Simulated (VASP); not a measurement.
# MgAu (Pm-3m) in VASP: relaxation of volume and atoms at fixed shape with PBEsol

Aim: the relaxation of volume and atoms at fixed shape of MgAu with PBEsol.

Program: VASP 6.6.1. These are calculated values, not measurements. Logs are shortened: lines on timing, memory, paths and dates and some standing lists are left out, and cuts for length are marked.

## Step 1: The cell of the first run

Symmetry: Pm-3m, No. 221, cubic system. The conventional cell has a = 3.259 Å, b = 3.259 Å, c = 3.259 Å, α = 90.00°, β = 90.00°, γ = 90.00°. Mg (site symmetry m-3m) has 8 Au at 2.82 Å and 6 Mg at 3.26 Å within 3.7 Å. Within 3.7 Å of Au (site symmetry m-3m) lie 8 Mg at 2.82 Å and 6 Au at 3.26 Å.

## Step 2: Relaxation of volume and atoms at fixed shape, PBEsol

Contents of INCAR:

```
ALGO     = Normal         # electronic algorithm
EDIFF    = 1E-6           # SCF threshold, eV
EDIFFG   = -0.02          # ionic threshold
ENCUT    = 600            # plane-wave cutoff, eV
GGA      = PS             # functional
IBRION   = 2              # ionic algorithm
ISIF     = 8              # what is computed and relaxed
ISMEAR   = -1             # smearing method
LASPH    = True           # aspherical terms in the spheres
LCHARG   = False          # write CHGCAR
LREAL    = False          # projectors in reciprocal space
LWAVE    = False          # write WAVECAR
NELM     = 80             # most SCF steps
NSW      = 80             # ionic steps
PREC     = Accurate       # precision mode
SIGMA    = 0.1            # smearing width, eV
```

Contents of KPOINTS:

```
k-points
0
Gamma
  14 14 14
```

Contents of POSCAR:

```
MgAu
1.0
    3.2590000000      0.0000000000      0.0000000000
    0.0000000000      3.2590000000      0.0000000000
    0.0000000000      0.0000000000      3.2590000000
Mg Au
1 1
Direct
    0.5000000000      0.5000000000      0.5000000000
    0.0000000000      0.0000000000      0.0000000000
```

Potentials or basis: VASP PAW PBE potentials, release 64 (Mg, Au).

Started as:

```sh
$ cat potpaw_PBE.64/Mg/POTCAR potpaw_PBE.64/Au/POTCAR > POTCAR
$ mpirun -np 1 vasp_std > vasp.out
```

OUTCAR:

```text
EDIFF = 1E-6
   EDIFFG = -0.02
   ENCUT = 600
   GGA = PS
   IBRION = 2
   ISIF = 8
   ISMEAR = -1
   LASPH = True
   LREAL = False
   NELM = 80
   NSW = 80
   PREC = Accurate

 ion  position               nearest neighbor table
   1  0.500  0.500  0.500-   2 2.82   2 2.82   2 2.82   2 2.82   2 2.82   2 2.82   2 2.82   2 2.82

   2  0.000  0.000  0.000-   1 2.82   1 2.82   1 2.82   1 2.82   1 2.82   1 2.82   1 2.82   1 2.82

  LATTYP: Found a simple cubic cell.
 ALAT       =     3.2590000000

  Lattice vectors:

 A1 = (   3.2590000000,   0.0000000000,   0.0000000000)
 A2 = (   0.0000000000,   3.2590000000,   0.0000000000)
 A3 = (   0.0000000000,   0.0000000000,   3.2590000000)

Analysis of symmetry for initial positions (statically):
=====================================================================
 Subroutine PRICEL returns:
 Original cell was already a primitive cell.

 Routine SETGRP: Setting up the symmetry group for a
 simple cubic supercell.

 Subroutine GETGRP returns: Found 48 space group operations
 (whereof 48 operations were pure point group operations)
 out of a pool of 48 trial point group operations.

The static configuration has the point symmetry O_h .

Analysis of symmetry for dynamics (positions and initial velocities):
=====================================================================
 Subroutine PRICEL returns:
 Original cell was already a primitive cell.

 Routine SETGRP: Setting up the symmetry group for a
 simple cubic supercell.

 Subroutine GETGRP returns: Found 48 space group operations
 (whereof 48 operations were pure point group operations)
 out of a pool of 48 trial point group operations.

The dynamic configuration has the point symmetry O_h .

 Subroutine INISYM returns: Found 48 space group operations
 (whereof 48 operations are pure point group operations),
 and found     1 'primitive' translations

----------------------------------------------------------------------------------------

                                     Primitive cell

  volume of cell :      34.6141

  direct lattice vectors                    reciprocal lattice vectors
     3.259000000  0.000000000  0.000000000     0.306842590  0.000000000  0.000000000
     0.000000000  3.259000000  0.000000000     0.000000000  0.306842590  0.000000000
     0.000000000  0.000000000  3.259000000     0.000000000  0.000000000  0.306842590

  length of vectors
     3.259000000  3.259000000  3.259000000     0.306842590  0.306842590  0.306842590

  position of ions in fractional coordinates (direct lattice)
     0.500000000  0.500000000  0.500000000
     0.000000000  0.000000000  0.000000000

  ion indices of the primitive-cell ions
   primitive index   ion index
                 1           1
                 2           2

----------------------------------------------------------------------------------------

 KPOINTS: k-points

Automatic generation of k-mesh.
 Grid dimensions read from file:
 generate k-points for:   14   14   14

 Generating k-lattice:

  Cartesian coordinates                     Fractional coordinates (reciprocal lattice)
     0.021917328  0.000000000  0.000000000     0.071428571  0.000000000  0.000000000
     0.000000000  0.021917328  0.000000000     0.000000000  0.071428571  0.000000000
     0.000000000  0.000000000  0.021917328     0.000000000  0.000000000  0.071428571

  Length of vectors
     0.021917328  0.021917328  0.021917328

  Shift w.r.t. Gamma in fractional coordinates (k-lattice)
     0.000000000  0.000000000  0.000000000

 Subroutine IBZKPT returns following result:
 ===========================================

 Found    120 irreducible k-points:

 Following reciprocal coordinates:
            Coordinates               Weight
  0.000000  0.000000  0.000000      1.000000
  0.071429  0.000000  0.000000      6.000000
  0.142857  0.000000  0.000000      6.000000
  0.214286  0.000000  0.000000      6.000000
  0.285714  0.000000  0.000000      6.000000
  0.357143  0.000000  0.000000      6.000000
[... 16 lines left out ...]
  0.285714  0.214286  0.000000     24.000000
  0.357143  0.214286  0.000000     24.000000
 [... further k-points ...]
   k-points           NKPTS =    120   k-points in BZ     NKDIM =    120   number of bands    NBANDS=     10
   number of dos      NEDOS =    301   number of ions     NIONS =      2
   total plane-waves  NPLWV =  21952
   dimension x,y,z NGX =    28 NGY =   28 NGZ =   28
   dimension x,y,z NGXF=    56 NGYF=   56 NGZF=   56
   ions per type =               1   1
   NGX,Y,Z   is equivalent  to a cutoff of  14.28, 14.28, 14.28 a.u.
   NGXF,Y,Z  is equivalent  to a cutoff of  28.57, 28.57, 28.57 a.u.
 SYSTEM =  unknown system
   PREC   = accura    normal or accurate (medium, high low for compatibility)
   ISTART =      0    job   : 0-new  1-cont  2-samecut
   ICHARG =      2    charge: 1-file 2-atom 10-const
   ISPIN  =      1    spin polarized calculation?
   LNONCOLLINEAR =      F non collinear calculations
   LSORBIT =      F    spin-orbit coupling
   LASPH  =      T    aspherical Exc in radial PAW
   ENCUT  =  600.0 eV  44.10 Ry    6.64 a.u.   6.51  6.51  6.51*2*pi/ulx,y,z
   NELM   =     80;   NELMIN=  2; NELMDL= -5     # of ELM steps
   EDIFF  = 0.1E-05   stopping-criterion for ELM
   LREAL  =      F    real-space projection
   EDIFFG = -.2E-01   stopping-criterion for IOM
   NSW    =     80    number of steps for IOM
   IBRION =      2    ionic relax: 0-MD 1-quasi-New 2-CG
   NFREE  =      1    steps in history (QN), initial steepest desc. (CG)
   ISIF   =      8    stress and relaxation
   ISYM   =      2    0-nonsym 1-usesym 2-fastsym
   POTIM  = 0.5000    time-step for ionic-motion
   TEBEG  =    0.0;   TEEND  =   0.0 temperature during run
   PSTRESS=    0.0 pullay stress
   NELECT =      13.0000    total number of electrons
   NUPDOWN=      -1.0000    fix difference up-down
   EMIN   =  10.00;   EMAX   =-10.00  energy-range for DOS
   EFERMI =   0.00;   METHOD = LEGACY
   ISMEAR =    -1;   SIGMA  =   0.10  broadening in eV -4-tet -1-fermi 0-gaus
   EFERMI_NEDOS =   21; number of points for ismear=-14 and -15
   IALGO  =     38    algorithm
   IMIX   =      4    mixing-type and parameters
     AMIX     =   0.40;   BMIX     =  1.00
     AMIX_MAG =   1.60;   BMIX_MAG =  1.00
  volume/ion in A,a.u.               =      17.31       116.79
  Fermi-wavevector in a.u.,A,eV,Ry     =   1.181150  2.232049 18.981685  1.395114
  Thomas-Fermi vector in A             =   2.317429
   LORBIT       =      0    0 simple, 1 ext, 2 COOP (PROOUT), +10 PAW based schemes
   GGA     = PS    functional components
   LHFCALC =     F    Hartree Fock is set to
   AEXX    =    0.0000 exact exchange contribution
   IVDW    =     0    specifies the selected vdW correction
   LEPSILON=     F    determine dielectric tensor
   LRPA    =     F    only Hartree local field effects (RPA)
 conjugate gradient relaxation of ions
 non-spin polarized calculation
  energy-cutoff  :      600.00
  volume of cell :       34.61
 maximum number of plane-waves:      1189
 NGX is ok and might be reduce to    28
   NGX = 13   NGY = 13   NGZ = 13

--------------------------------------- Ionic step        1  -------------------------------------------

 number of electron      12.9999998 magnetization

 Free energy of the ion-electron system (eV)
  ---------------------------------------------------
  ext. energy  EPLUGINS =         0.00000000
  ---------------------------------------------------
  free energy    TOTEN  =        -6.86886793 eV

  energy without entropy =       -6.85173392  energy(sigma->0) =       -6.86030093

------------------------ aborting loop because EDIFF is reached ----------------------------------------

  FORCE on cell =-STRESS in cart. coord.  units (eV):
  Direction    XX          YY          ZZ          XY          YZ          ZX
  --------------------------------------------------------------------------------------
  -------------------------------------------------------------------------------------
  Total       -0.0509372     -0.0509372     -0.0509372      0.0000000      0.0000000      0.0000000
  in kB       -2.3577236     -2.3577236     -2.3577236      0.0000000      0.0000000      0.0000000
  external PRESSURE =      -2.3577236 kB  Pullay stress =       0.0000000 kB

 VOLUME and BASIS-vectors are now :
 -----------------------------------------------------------------------------
  energy-cutoff  :      600.00
  volume of cell :       34.61
      direct lattice vectors                 reciprocal lattice vectors
     3.259000000  0.000000000  0.000000000     0.306842590  0.000000000  0.000000000
     0.000000000  3.259000000  0.000000000     0.000000000  0.306842590  0.000000000
     0.000000000  0.000000000  3.259000000     0.000000000  0.000000000  0.306842590

 POSITION                                       TOTAL-FORCE (eV/Angst)
 -----------------------------------------------------------------------------------
      1.62950      1.62950      1.62950         0.000000      0.000000      0.000000
      0.00000      0.00000      0.00000         0.000000      0.000000      0.000000
 -----------------------------------------------------------------------------------
    total drift:                               -0.000000     -0.000000     -0.000000

  FREE ENERGIE OF THE ION-ELECTRON SYSTEM (eV)
  ---------------------------------------------------
  free  energy   TOTEN  =        -6.8688679291 eV

  energy  without entropy=       -6.8517339243  energy(sigma->0) =       -6.86030093

--------------------------------------- Ionic step        2  -------------------------------------------

 number of electron      12.9999998 magnetization

 Free energy of the ion-electron system (eV)
  ---------------------------------------------------
  ext. energy  EPLUGINS =         0.00000000
  ---------------------------------------------------
  free energy    TOTEN  =        -6.86892108 eV

  energy without entropy =       -6.85182277  energy(sigma->0) =       -6.86037193

 E-fermi :   6.7621     XC(G=0): -11.1400

 val. band max:        6.7207197029   @ k =   0.5000   0.5000   0.2857
 cond. band min:       6.7871882886   @ k =   0.3571   0.3571   0.0000
 fundamental gap:      0.0664685857
 Fermi energy:         6.7621294266

 k-point     1 :       0.0000    0.0000    0.0000
  band No.  band energies     occupation
      1      -2.4034      2.00000
      2       0.9513      2.00000
      3       0.9513      2.00000
      4       2.7390      2.00000
      5       2.7390      2.00000
      6       2.7390      2.00000
      7      12.2030      0.00000
      8      12.2030      0.00000
      9      12.2030      0.00000
     10      15.7195      0.00000

 k-point     2 :       0.0714    0.0000    0.0000
  band No.  band energies     occupation
      1      -2.3211      2.00000
      2       0.9649      2.00000
      3       0.9905      2.00000
      4       2.6995      2.00000
      5       2.6995      2.00000
      6       2.7434      2.00000
      7      11.4696      0.00000
      8      12.3159      0.00000
      9      12.3159      0.00000
     10      15.6440      0.00000
[... 274 lines left out ...]
 k-point    24 :       0.3571    0.2143    0.0000
  band No.  band energies     occupation
      1      -0.0789      2.00000
      2       1.2268      2.00000
      3       1.6851      2.00000
      4       2.1947      2.00000
      5       2.4941      2.00000
      6       2.5261      2.00000
      7       6.4414      1.92225
      8      10.5371      0.00000
      9      14.2013      0.00000
     10      15.5417      0.00000

 [... further k-points ...]

------------------------ aborting loop because EDIFF is reached ----------------------------------------

  FORCE on cell =-STRESS in cart. coord.  units (eV):
  Direction    XX          YY          ZZ          XY          YZ          ZX
  --------------------------------------------------------------------------------------
  -------------------------------------------------------------------------------------
  Total        0.0194261      0.0194261      0.0194261      0.0000000      0.0000000     -0.0000000
  in kB        0.9024957      0.9024957      0.9024957      0.0000000      0.0000000     -0.0000000
  external PRESSURE =       0.9024957 kB  Pullay stress =       0.0000000 kB

 VOLUME and BASIS-vectors are now :
 -----------------------------------------------------------------------------
  energy-cutoff  :      600.00
  volume of cell :       34.49
      direct lattice vectors                 reciprocal lattice vectors
     3.254995752  0.000000000  0.000000000     0.307220063  0.000000000  0.000000000
     0.000000000  3.254995752  0.000000000     0.000000000  0.307220063  0.000000000
     0.000000000  0.000000000  3.254995752     0.000000000  0.000000000  0.307220063

 POSITION                                       TOTAL-FORCE (eV/Angst)
 -----------------------------------------------------------------------------------
      1.62750      1.62750      1.62750         0.000000      0.000000      0.000000
      0.00000      0.00000      0.00000         0.000000      0.000000      0.000000
 -----------------------------------------------------------------------------------
    total drift:                               -0.000000     -0.000000     -0.000000

  FREE ENERGIE OF THE ION-ELECTRON SYSTEM (eV)
  ---------------------------------------------------
  free  energy   TOTEN  =        -6.8689210832 eV

  energy  without entropy=       -6.8518227692  energy(sigma->0) =       -6.86037193

 reached required accuracy - stopping structural energy minimisation
```

It took 55 s on 1 thread of Oxide Virtual Turin-like, shared host; peak memory 0.19 GiB.

Results:

| Item | Value |
| --- | --- |
| Free energy | -6.8689 eV |
| Relaxed volume | 17.24 Å³/atom |
| Relaxed cell | a = 3.255 Å, b = 3.255 Å, c = 3.255 Å, α = 90.00°, β = 90.00°, γ = 90.00° |
| Space group after relaxing (to 0.1 Å) | Pm-3m (No. 221) |
| Energy gained by relaxing | 0.0 meV/atom |
| Ionic steps | 2 |
| Pressure after relaxing | 0.1 GPa |
| Band gap on the k mesh | zero (an odd number of electrons rules out a gap without spin polarisation) |

Final structure:
```
Mg Au
1.0
     3.25500    0.00000    0.00000
     0.00000    3.25500    0.00000
     0.00000    0.00000    3.25500
Mg Au
1 1
Direct
  0.50000 0.50000 0.50000
  0.00000 0.00000 0.00000
```

Levels at points of the mesh, in eV from the Fermi level:
| k point | band 3 | band 4 | band 5 | band 6 | band 7 | band 8 | band 9 | band 10 |
| --- | --- | --- | --- | --- | --- | --- | --- | --- |
| (0.00, 0.00, 0.00) | -5.81 | -4.02 | -4.02 | -4.02 | 5.44 | 5.44 | 5.44 | 8.96 |
| (0.50, 0.00, 0.00) | -4.73 | -4.73 | -4.28 | -3.93 | -2.53 | 7.50 | 8.57 | 8.57 |
| (0.50, 0.50, 0.00) | -4.62 | -4.62 | -3.29 | -1.33 | -1.33 | -0.58 | 4.04 | 11.56 |
| (0.50, 0.50, 0.50) | -5.91 | -3.24 | -3.24 | 1.98 | 1.98 | 1.98 | 2.58 | 4.91 |

Caveat: the PAW data sets were made with another functional, which shifts forces and pressure a little; spin-orbit coupling is left out, which moves the levels of the heavy elements.

The gap in the log of VASP goes by the Fermi energy; the results here count the filled bands.